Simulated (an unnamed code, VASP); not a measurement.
# HgBr (Kuzminite) in two plane-wave programs

One calculation is typed for both programs; each brings its own data sets and cutoff. How far apart do they land? The cell comes out of the VASP series on this material, whose earlier steps may have relaxed, scaled or displaced it; both programs get it as it stands.

Calculated with the unnamed code; plane waves, with VASP 6.6.1 beside it; relaxation of cell and atoms at LDA.

## (1) Starting point

The structure is tetragonal, space group I4/mmm (No. 139). The conventional cell has a = 4.455 Å, b = 4.455 Å, c = 11.149 Å, α = 90.00°, β = 90.00°, γ = 90.00°. Hg has 1 Hg at 2.58 Å and 5 Br at 2.58 to 3.18 Å nearest. Nearest to Br lie 5 Hg at 2.58 to 3.18 Å. Farther neighbours and most contacts between anions are not listed.

## (2) the unnamed code: relaxation of cell and atoms, LDA

The unnamed code runs on its default PAW (the set named soft_2) files.

The relaxed volume is the usual yardstick between codes: its relative difference is about their pressure difference at one cell divided by the bulk modulus.

Input file input.yaml:

```yaml
crystal:
  lattice:
    - [-2.2274781081, 2.2274781081, 5.5745601751]
    - [2.2274781081, -2.2274781081, 5.5745601751]
    - [2.2274781081, 2.2274781081, -5.5745601751]
  atoms:
    - { symbol: Hg, position: [0.8844134644, 0.8844134644, 0.0] }
    - { symbol: Hg, position: [0.1155865356, 0.1155865356, 0.0] }
    - { symbol: Br, position: [0.653022575, 0.653022575, 0.0] }
    - { symbol: Br, position: [0.346977425, 0.346977425, 0.0] }
hamiltonian:
  xc: lda
  pseudopotentials: { kind: paw }
kpoints:
  mp_grid: { grid: [6, 6, 6] }
scf:
  occupations: { method: gaussian, width: 0.03 }
relax:
  f_tol: 0.01
  max_steps: 60
  cell: { stress_tol: 0.05 }
output:
  forces: true
  stress: true
  write_density: true
  write_potential: true
  elf: true
  volumetric_format: npy
```

On the command line:

```bash
$ dft run input.yaml --threads 4 --pin off --max-ram 9216MiB --backend cpu --events-out ev --progress --plain --runs-dir out
```

Numbers of over 12 decimals in the logs are rounded to 6 here.

Log:

```text
Engine: dft, aarch64-unknown-linux-gnu
Pseudopotentials: kind: paw
Pseudopotential: Hg, paw, valence charge 20, recommended cutoff 420 eV (normal), Hg.paw
Pseudopotential: Br, paw, valence charge 7, recommended cutoff 420 eV (normal), Br.paw
Functional definition: SPW92
  exchange = slater_x
  correlation = pw_c
Crystal: 4 atoms, lattice volume = 110.636 Å³
Basis set: ecut = 420 eV, 2155 PW (Γ)
Bands: 33, of which v1, the nominal top of the filled ones, is band 27 counted from 1 (26 counted from 0)
Symmetry: 16 space group operations
Space group: I4/mmm (ITA 139), of the structure as read, at distance tolerance 4.8e-5 Å
k-points: 30 of 216
Non-local potential: Hg, projectors of the file, l = 0: 3, l = 1: 2, l = 2: 2, l = 3: 1
Non-local potential: Br, projectors of the file, l = 0: 2, l = 1: 2, l = 2: 2
PAW form: soft (Blöchl's): semilocal exchange-correlation on the pseudo side does not see the compensation charge
PAW frozen core: Hg, regenerated for the run's functional, and the local potential with it (the file was generated under x = pbe(κ = 0.804, μ = 0.219515), c = pbe(β = 0.066725))
PAW frozen core: Br, regenerated for the run's functional, and the local potential with it (the file was generated under x = pbe(κ = 0.804, μ = 0.219515), c = pbe(β = 0.066725))
PAW one-centre angular grid: Hg, 590 points (default); XC on 64 Gauss nodes
PAW one-centre angular grid: Br, 110 points (default); XC on 64 Gauss nodes
Initial density: superposition of atomic densities (neutral atoms: chi_scale 0, normalization atom), corrected by the library's trained network
Initial wavefunctions: pseudopotential atomic-orbital guess
Functional: x = slater, c = lda
SCF iter   1: F=—  HF=-32434.056052 eV  |F-HF|=—  |Δ(HF+E_count)|=         —  Δρ=4.56e-3  dr2=1.76e-2  ethr=1.77e-3  ⟨swp⟩=7.1  Hψ=4398  notcnv=0  defer=1
preconditioner: auto → Resta (q_TF=auto, 2.421 Å⁻¹)  ε∞=5.1  [insulator: Δε(μ)=1.400 eV  Ē_g=10.735 eV  σ=0.030 eV  W_gap=1.00  n_scr=32 (ndim 8)  ℏωp=21.8 eV  f_vac=0.053  D(μ)=0.00/eV (n_scr^D=0)  ε∞_Penn≈5.1]
SCF iter   2: F=—  HF=-32434.053288 eV  |F-HF|=—  |Δ(HF+E_count)|=   2.76e-3  Δρ=2.44e-3  dr2=5.27e-3  ethr=3.27e-5  ⟨swp⟩=2.0  Hψ=1810  notcnv=0  defer=26
SCF iter   3: F=—  HF=-32434.051840 eV  |F-HF|=—  |Δ(HF+E_count)|=   1.45e-3  Δρ=4.88e-4  dr2=2.60e-4  ethr=9.76e-6  ⟨swp⟩=2.2  Hψ=1253  notcnv=0  defer=26
SCF iter   4: F=—  HF=-32434.051826 eV  |F-HF|=—  |Δ(HF+E_count)|=   1.38e-5  Δρ=1.50e-4  dr2=2.60e-5  ethr=4.81e-7  ⟨swp⟩=2.6  Hψ=1576  notcnv=0  defer=26
SCF iter   5: F=—  HF=-32434.051899 eV  |F-HF|=—  |Δ(HF+E_count)|=   7.29e-5  Δρ=3.53e-5  dr2=2.14e-6  ethr=4.82e-8  ⟨swp⟩=2.0  Hψ=1411  notcnv=0  defer=26
SCF iter   6: F=—  HF=-32434.051899 eV  |F-HF|=—  |Δ(HF+E_count)|=   2.32e-7  Δρ=1.33e-5  dr2=2.08e-7  ethr=3.96e-9  ⟨swp⟩=2.0  Hψ=1466  notcnv=0  defer=26
SCF iter   7: F=-32434.051899 eV  HF=-32434.051899 eV  |F-HF|=1.48e-9  |Δ(HF+E_count)|=   3.95e-8  Δρ=2.21e-6  dr2=6.33e-9  ethr=1.85e-10  ⟨swp⟩=9.0  Hψ=6670  notcnv=0
SCF 1 converged in 7 iterations: F = -32434.051899 eV  dr2 = 6.33e-9
  greatest PAW one-centre occupation: 1.000 electrons in one spin orbital (limit 2), on the Hg atom at site 1 (counted from 0), in its partial waves of l = 0
relax step   1: F+E_penalty+E_count = -32434.05189908 eV  Δ(F+E_penalty+E_count) = +0.000e0 eV  max|allowed force component| = 8.223e-2 eV/Å  Δτ_max = 0.0000 Å  P = -0.507 GPa  Ω = 110.636 Å³  (7 SCF iters, dr2 threshold 1.00e-7 eV, accepted)
[...]
relax step   2: F+E_penalty+E_count = -32434.05302569 eV  Δ(F+E_penalty+E_count) = -1.127e-3 eV  max|allowed force component| = 1.912e-1 eV/Å  Δτ_max = 0.0122 Å  P = +0.323 GPa  Ω = 109.570 Å³  energy of the carried Pulay correction = +2.151e-4 eV  (5 SCF iters, dr2 threshold 4.00e-7 eV, accepted)
[...]
relax step   3: F+E_penalty+E_count = -32434.05497572 eV  Δ(F+E_penalty+E_count) = -1.950e-3 eV  max|allowed force component| = 1.731e-2 eV/Å  Δτ_max = 0.0109 Å  P = +0.030 GPa  Ω = 109.922 Å³  energy of the carried Pulay correction = +1.439e-4 eV  (4 SCF iters, dr2 threshold 4.00e-7 eV, accepted)
[...]
relax step   4: F+E_penalty+E_count = -32434.05501517 eV  Δ(F+E_penalty+E_count) = -3.945e-5 eV  max|allowed force component| = 1.793e-3 eV/Å  Δτ_max = 0.0046 Å  P = -0.033 GPa  Ω = 110.286 Å³  energy of the carried Pulay correction = +7.045e-5 eV  (5 SCF iters, dr2 threshold 1.87e-8 eV, accepted)
[...]
relax step   5: F+E_penalty+E_count = -32434.05505912 eV  Δ(F+E_penalty+E_count) = -4.394e-5 eV  max|allowed force component| = 3.287e-3 eV/Å  Δτ_max = 0.0030 Å  P = -0.005 GPa  Ω = 110.302 Å³  energy of the carried Pulay correction = +6.721e-5 eV  (4 SCF iters, dr2 threshold 2.91e-8 eV, accepted)
[...]
relax step   6: F+E_penalty+E_count = -32434.05496815 eV  Δ(F+E_penalty+E_count) = +9.097e-5 eV  max|allowed force component| = 3.284e-3 eV/Å  Δτ_max = 0.0000 Å  P = -0.004 GPa  Ω = 110.302 Å³  stress off target by 7.78e-3 GPa  SCF on the basis re-selected at this cell (its energy is not comparable with the rows above)  (5 SCF iters)
basis re-selected at this cell: Δ(F+E_penalty+E_count) = +9.097e-5 eV, ΔP = +0.001 GPa vs the last step (what re-selecting the basis moved, of the pressure what is left beyond the Pulay correction that the steps carried, after the strain that the cell walked since its last selection, with what the two solves' SCF thresholds leave and, on support functions, any second-order correction that the steps lacked; it is no m [...]
SCF converged after 5 iterations
Free energy (F): -32434.054968 eV
Harris-Foulkes:  -32434.054968 eV  (|F-HF|=3.64e-12)
Internal energy: -32434.054968 eV  (E = F + TS)
E sigma→0 (E₀):  -32434.054968 eV
Fermi energy:    7.868509 eV
--- Per-component energies (eV) ---
  E_band       = -1023.242549
  E_kinetic    = 1476.116097
  E_local      = -7261.347527  (includes V_loc(G=0)·N_el)
  E_nonlocal   = 305.735170
  E_hartree    = 3054.691815
  E_xc         = -959.080766
  E_vxc        = -732.126505  (∫ρ·V_xc dr)
  E_paw        = -23632.829133  (= ΣΔE_a)
  E_vpaw       = -921.005250  (= ΣTr[D̂ρ^β])
  E_aug_tail   = 0.001743  (compensation charges beyond the density's cutoff)
  E_ewald      = -5418.907577
  E_core_change = 1.565208  (= ΣΔE_core)
  E_smearing   = -0.000000  (= −TS)
  E_closure    = 0.000000  (closes the sum)
  Σ components = -32434.054968   (vs F -32434.054968, Δ=0.00e0)
--- Forces (eV/Å), atoms counted from 1 ---
  atom   1  Hg     0.00000000     0.00000000    -0.00328443
  atom   2  Hg     0.00000000    -0.00000000     0.00328443
  atom   3  Br     0.00000000     0.00000000     0.00169056
  atom   4  Br     0.00000000     0.00000000    -0.00169056
  max |Σ_I F_I| component: 8.67e-19 eV/Å
--- Stress (GPa, compression-positive) ---
       -0.007777      -0.000000       0.000000
       -0.000000      -0.007777      -0.000000
        0.000000       0.000000       0.002598
  P = ⅓ Tr σ = -0.0043 GPa (-0.043 kbar)
--- Band table (eV; the first three rows and the last of 30) ---
  k-point 0: bands = [... 23 lower, 5.0080, 5.0080, 5.4453, 5.4453, 9.8946, 12.9719, 12.9719, 13.7296, ... 2 higher]
  k-point 1: bands = [... 23 lower, 4.8292, 5.3211, 5.9844, 6.5051, 10.1179, 11.2047, 12.2005, 14.0084, ... 2 higher]
  k-point 2: bands = [... 23 lower, 4.4626, 4.9886, 5.6827, 6.2855, 10.1975, 11.7952, 12.1401, 13.3209, ... 2 higher]
  k-point 29: bands = [... 23 lower, 4.4224, 5.7649, 5.7649, 6.1470, 9.2478, 11.9283, 13.2248, 14.4860, ... 2 higher]
--- Relaxed structure (5 steps of the walk, 5 accepted, 1 SCFs on fresh bases) ---
  F+E_penalty+E_count = -32434.05496815 eV   max|allowed force component| = 3.284e-3 eV/Å   (the final SCF, on the basis selected at the relaxed cell)
  cell:  # Å, volume = 110.3022 Å³
    - [-2.231117, 2.231117, 5.539613]
    - [2.231117, -2.231117, 5.539613]
    - [2.231117, 2.231117, -5.539613]
  atoms:
    - { symbol: Hg, position: [0.884516, 0.884516, 0] }
    - { symbol: Hg, position: [0.115484, 0.115484, 0] }
    - { symbol: Br, position: [0.653287, 0.653287, 0] }
    - { symbol: Br, position: [0.346713, 0.346713, 0] }
```

Elapsed: 9.2 s, on 4 threads of Arm Neoverse V2, shared host; peak memory 0.46 GiB; 32 s of CPU time.

## (3) VASP: relaxation of cell and atoms, LDA

The same cell, functional (in two slightly different forms), mesh and smearing now go to VASP, with its own data sets and cutoff.

Lines of VASP's logs that name or quote its potential files are left out.

Input file INCAR:

```
SYSTEM = HgBr
PREC = Accurate
ENCUT = 450
EDIFF = 1E-07
NELM = 100
ISMEAR = 0
SIGMA = 0.03
LREAL = .FALSE.
ALGO = Normal
GGA = CA
NBANDS = 25
LORBIT = 11
LWAVE = .FALSE.
LCHARG = .FALSE.
KPAR = 4
IBRION = 2
NSW = 50
ISIF = 3
EDIFFG = -0.002
```

Input file POSCAR:

```
HgBr
1.0
   -2.2274781081      2.2274781081      5.5745601751
    2.2274781081     -2.2274781081      5.5745601751
    2.2274781081      2.2274781081     -5.5745601751
Hg Br
2 2
Direct
    0.8844134644      0.8844134644      0.0000000000
    0.1155865356      0.1155865356      0.0000000000
    0.6530225750      0.6530225750      0.0000000000
    0.3469774250      0.3469774250      0.0000000000
```

Input file KPOINTS:

```
Automatic mesh
0
Gamma
6 6 6
0 0 0
```

Potentials, in the order of the species: Hg and Br (LDA family, release 64).

On the command line:

```bash
$ mpirun -np 4 vasp_std
```

Log:

```text
[banner, memory and clock lines left out]
running    4 mpi-ranks, on    1 nodes
 distrk:  each k-point on    1 cores,    4 groups
 distr:  one band on    1 cores,    1 groups

 POSCAR found type information on POSCAR HgBr
 POSCAR found :  2 types and       4 ions
 LDA part: xc-table for (Slater(with rela. corr.)+CA(PZ))
 , standard interpolation
 POSCAR, INCAR and KPOINTS ok, starting setup
 FFT: planning ... GRIDC
 FFT: planning ... GRID_SOFT
 FFT: planning ... GRID
 WAVECAR not read
 entering main loop
       N       E                     dE             d eps       ncg     rms          rms(c)
DAV:   1     0.256432796254E+03    0.25643E+03   -0.16531E+04  1500   0.122E+03
DAV:   2     0.666247581955E+01   -0.24977E+03   -0.24146E+03  1737   0.306E+02
DAV:   3    -0.812205064800E+01   -0.14785E+02   -0.14728E+02  1798   0.728E+01
DAV:   4    -0.824999394426E+01   -0.12794E+00   -0.12783E+00  1631   0.679E+00
DAV:   5    -0.825079614002E+01   -0.80220E-03   -0.80213E-03  1822   0.553E-01    0.984E+00
DAV:   6    -0.772179844106E+01    0.52900E+00   -0.99433E-01  1921   0.121E+01    0.725E+00
DAV:   7    -0.769229242374E+01    0.29506E-01   -0.45193E-01  1588   0.406E+00    0.294E+00
DAV:   8    -0.768578056811E+01    0.65119E-02   -0.85666E-02  1605   0.298E+00    0.441E-01
DAV:   9    -0.768405250038E+01    0.17281E-02   -0.10917E-02  1659   0.124E+00    0.135E-01
DAV:  10    -0.768398368279E+01    0.68818E-04   -0.76192E-04  1695   0.214E-01    0.485E-02
DAV:  11    -0.768397397667E+01    0.97061E-05   -0.17588E-04  1677   0.115E-01    0.308E-02
DAV:  12    -0.768397202413E+01    0.19525E-05   -0.26057E-05  1605   0.313E-02    0.127E-02
DAV:  13    -0.768397150764E+01    0.51649E-06   -0.28403E-06  1622   0.138E-02    0.476E-03
DAV:  14    -0.768397140368E+01    0.10396E-06   -0.90664E-07  1729   0.773E-03    0.882E-04
DAV:  15    -0.768397139644E+01    0.72364E-08   -0.12527E-07   887   0.320E-03
   1 F= -.76839714E+01 E0= -.76839714E+01  d E =-.768397E+01
[...]
2 F= -.76839735E+01 E0= -.76839735E+01  d E =-.214989E-05
[...]
3 F= -.76839736E+01 E0= -.76839736E+01  d E =-.219448E-05
 curvature:  -0.30 expect dE=-0.617E-06 dE for cont linesearch -0.428E-07
 ZBRENT: interpolating
 opt :   0.6813  next Energy=    -7.683974 (dE=-0.224E-05)
 bond charge predicted
       N       E                     dE             d eps       ncg     rms          rms(c)
DAV:   1    -0.768397430546E+01   -0.67590E-06   -0.16607E-05  1582   0.364E-02    0.645E-03
DAV:   2    -0.768397358767E+01    0.71780E-06   -0.18283E-06  1537   0.139E-02    0.217E-03
DAV:   3    -0.768397351386E+01    0.73810E-07   -0.21800E-07   812   0.350E-03
   4 F= -.76839735E+01 E0= -.76839735E+01  d E =-.211742E-05
 curvature:  -0.34 expect dE=-0.478E-06 dE for cont linesearch -0.132E-07
 trial: gam= 0.19508 g(F)=  0.138E-06 g(S)=  0.127E-05 ort = 0.438E-06 (trialstep = 0.936E+00)
 search vector abs. value=  0.176E-05
 reached required accuracy - stopping structural energy minimisation
```

Parts of OUTCAR (step 3):

```text
ion  position               nearest neighbor table
   1  0.884  0.884  0.000-   2 2.58   3 2.58   4 3.18   4 3.18   4 3.18   4 3.18
   2  0.116  0.116  0.000-   1 2.58   4 2.58   3 3.18   3 3.18   3 3.18   3 3.18
   3  0.653  0.653  0.000-   1 2.58   2 3.18   2 3.18   2 3.18   2 3.18
   4  0.347  0.347  0.000-   2 2.58   1 3.18   1 3.18   1 3.18   1 3.18

  LATTYP: Found a body centered tetragonal cell.
 ALAT       =     4.4549562162
 C/A-ratio  =     2.5026329798

 Subroutine GETGRP returns: Found 16 space group operations
 (whereof 16 operations were pure point group operations)

The static configuration has the point symmetry D_4h.

 Found     30 irreducible k-points:

   k-points           NKPTS =     30   k-points in BZ     NKDIM =     30   number of bands    NBANDS=     25

   dimension x,y,z NGX =    48 NGY =   48 NGZ =   48
   dimension x,y,z NGXF=    96 NGYF=   96 NGZF=   96

   ENCUT  =  450.0 eV  33.07 Ry    5.75 a.u.  11.08 11.08 11.08*2*pi/ulx,y,z

   NELECT =      38.0000    total number of electrons

 k-points in reciprocal lattice and weights: Automatic mesh
   0.00000000  0.00000000  0.00000000       0.005
   0.16666667  0.00000000 -0.00000000       0.037
   0.33333333  0.00000000 -0.00000000       0.037
   0.50000000  0.00000000  0.00000000       0.019
   0.16666667  0.16666667  0.00000000       0.037
   0.33333333  0.16666667  0.00000000       0.074
   0.50000000  0.16666667 -0.00000000       0.074
  -0.33333333  0.16666667  0.00000000       0.074
  -0.16666667  0.16666667  0.00000000       0.019
[...]
-0.33333333 -0.33333333  0.33333333       0.009
   0.50000000  0.50000000  0.50000000       0.005

 average (electrostatic) potential at core
       1 -41.5644       2 -41.5644       3 -70.0772       4 -70.0772

 E-fermi :   1.1213

 k-point     1 :       0.0000    0.0000    0.0000
  band No.  band energies     occupation
    ...
     15      -2.2638      2.00000
     16      -1.1650      2.00000
     17      -1.1650      2.00000
     18      -0.7219      2.00000
     19      -0.7219      2.00000
     20       3.6306      0.00000
     21       6.8782      0.00000
     22       6.8782      0.00000
     23       7.5526      0.00000
     24       7.5688      0.00000
    ...

 k-point     2 :       0.1667    0.0000   -0.0000
  band No.  band energies     occupation
    ...
     15      -1.9405      2.00000
     16      -1.0338      2.00000
     17      -0.7765      2.00000
     18      -0.5484      2.00000
     19      -0.0159      2.00000
     20       3.5344      0.00000
     21       5.4916      0.00000
     22       6.4747      0.00000
     23       7.5517      0.00000
     24       8.1598      0.00000
    ...

 k-point     3 :       0.3333    0.0000   -0.0000
  band No.  band energies     occupation
    ...
     15      -1.2050      2.00000
     16      -0.6877      2.00000
     17      -0.3229      2.00000
     18      -0.2821      2.00000
     19       0.8253      2.00000
     20       3.4840      0.00000
     21       4.3259      0.00000
     22       5.9476      0.00000
     23       6.6598      0.00000
     24       8.1722      0.00000
    ...

  Total        0.0049641      0.0049641     -0.0074634      0.0000000      0.0000000      0.0000000
  in kB        0.0718673      0.0718673     -0.1080507      0.0000000      0.0000000      0.0000000
  external PRESSURE =       0.0118946 kB  Pullay stress =       0.0000000 kB

  energy-cutoff  :      450.00
  volume of cell :      110.67
      direct lattice vectors                 reciprocal lattice vectors
    -2.227698686  2.227698686  5.575059819     0.000000000  0.224446871  0.089685136
     2.227698686 -2.227698686  5.575059819     0.224446871  0.000000000  0.089685136
     2.227698686  2.227698686 -5.575059819     0.224446871  0.224446871  0.000000000

 POSITION                                       TOTAL-FORCE (eV/Angst)
 -----------------------------------------------------------------------------------
      0.00000      0.00000      9.86130        -0.000000     -0.000000      0.000262
      0.00000      0.00000      1.28882        -0.000000     -0.000000     -0.000262
      0.00000      0.00000      7.28128         0.000000      0.000000      0.001166
      0.00000      0.00000      3.86884         0.000000      0.000000     -0.001166
 -----------------------------------------------------------------------------------
    total drift:                               -0.000000      0.000000      0.000000

  FREE ENERGIE OF THE ION-ELECTRON SYSTEM (eV)
  ---------------------------------------------------
  free  energy   TOTEN  =        -7.6839735139 eV

  energy  without entropy=       -7.6839735139  energy(sigma->0) =       -7.68397351

 reached required accuracy - stopping structural energy minimisation

 total charge
# of ion       s       p       d       tot
------------------------------------------
    1        0.806   0.277   9.371  10.454
    2        0.806   0.277   9.371  10.454
    3        1.623   3.180   0.021   4.825
    4        1.623   3.180   0.021   4.825
--------------------------------------------------
tot          4.859   6.915  18.783  30.557

[... 3 further parts left out ...]
```

## (4) Differences

Known differences besides the PAW data sets themselves: the two LDA forms differ slightly; both relaxations stop at a tolerance, which leaves soft axes loose, and VASP keeps its plane-wave basis; the data sets hold 54 valence electrons in the unnamed code (default PAW (the set named soft_2) files) and 38 in VASP; the cutoff is 420 eV in the unnamed code and 450 eV in VASP; the unnamed code makes its cores anew for this functional, VASP keeps those of its LDA data sets; the unnamed code adds a Pulay correction to the stress that steers its cell, VASP none. Total energies have different zeros and are not compared.

The two programs side by side:

```tsv
quantity	unnamed code	VASP	difference
volume (Å³)	110.30	110.67	-0.33 %
edge a after relaxation, in the typed setting (Å)	6.375	6.404	-0.44 %
```

The walks stopped with 0.00 GPa left in the unnamed code and 0.00 GPa in VASP; each walk ends within a tolerance, so the volume difference is uncertain by about these residues over the bulk modulus, most in soft cells.

## (5) Outcome

| Property | Result |
| --- | --- |
| difference in edge a after relaxation, in the typed setting (relaxation of cell and atoms, LDA) | -0.44 % |

In words: The difference in edge a after relaxation, in the typed setting is -0.44 % (relaxation of cell and atoms, LDA), within the 1.2 % picked in this series as the mark of a large difference, as far as the stopping tolerances let one tell. Differences of this kind measure data sets and numerical settings, not the functional's error against experiment.

[Lines on the potential files, build, host, timing and source positions are cut from VASP's logs without a mark.]

[Logs are printed without paths, hosts, clocks, repeated set-up lines and the standing remarks that a program may print on its own settings, such as how far it seeks lower states.]

[Hosts, paths, dates, database ids (printed as entryN), source tags and the programs' standing remarks are cut or masked in the printed files.]
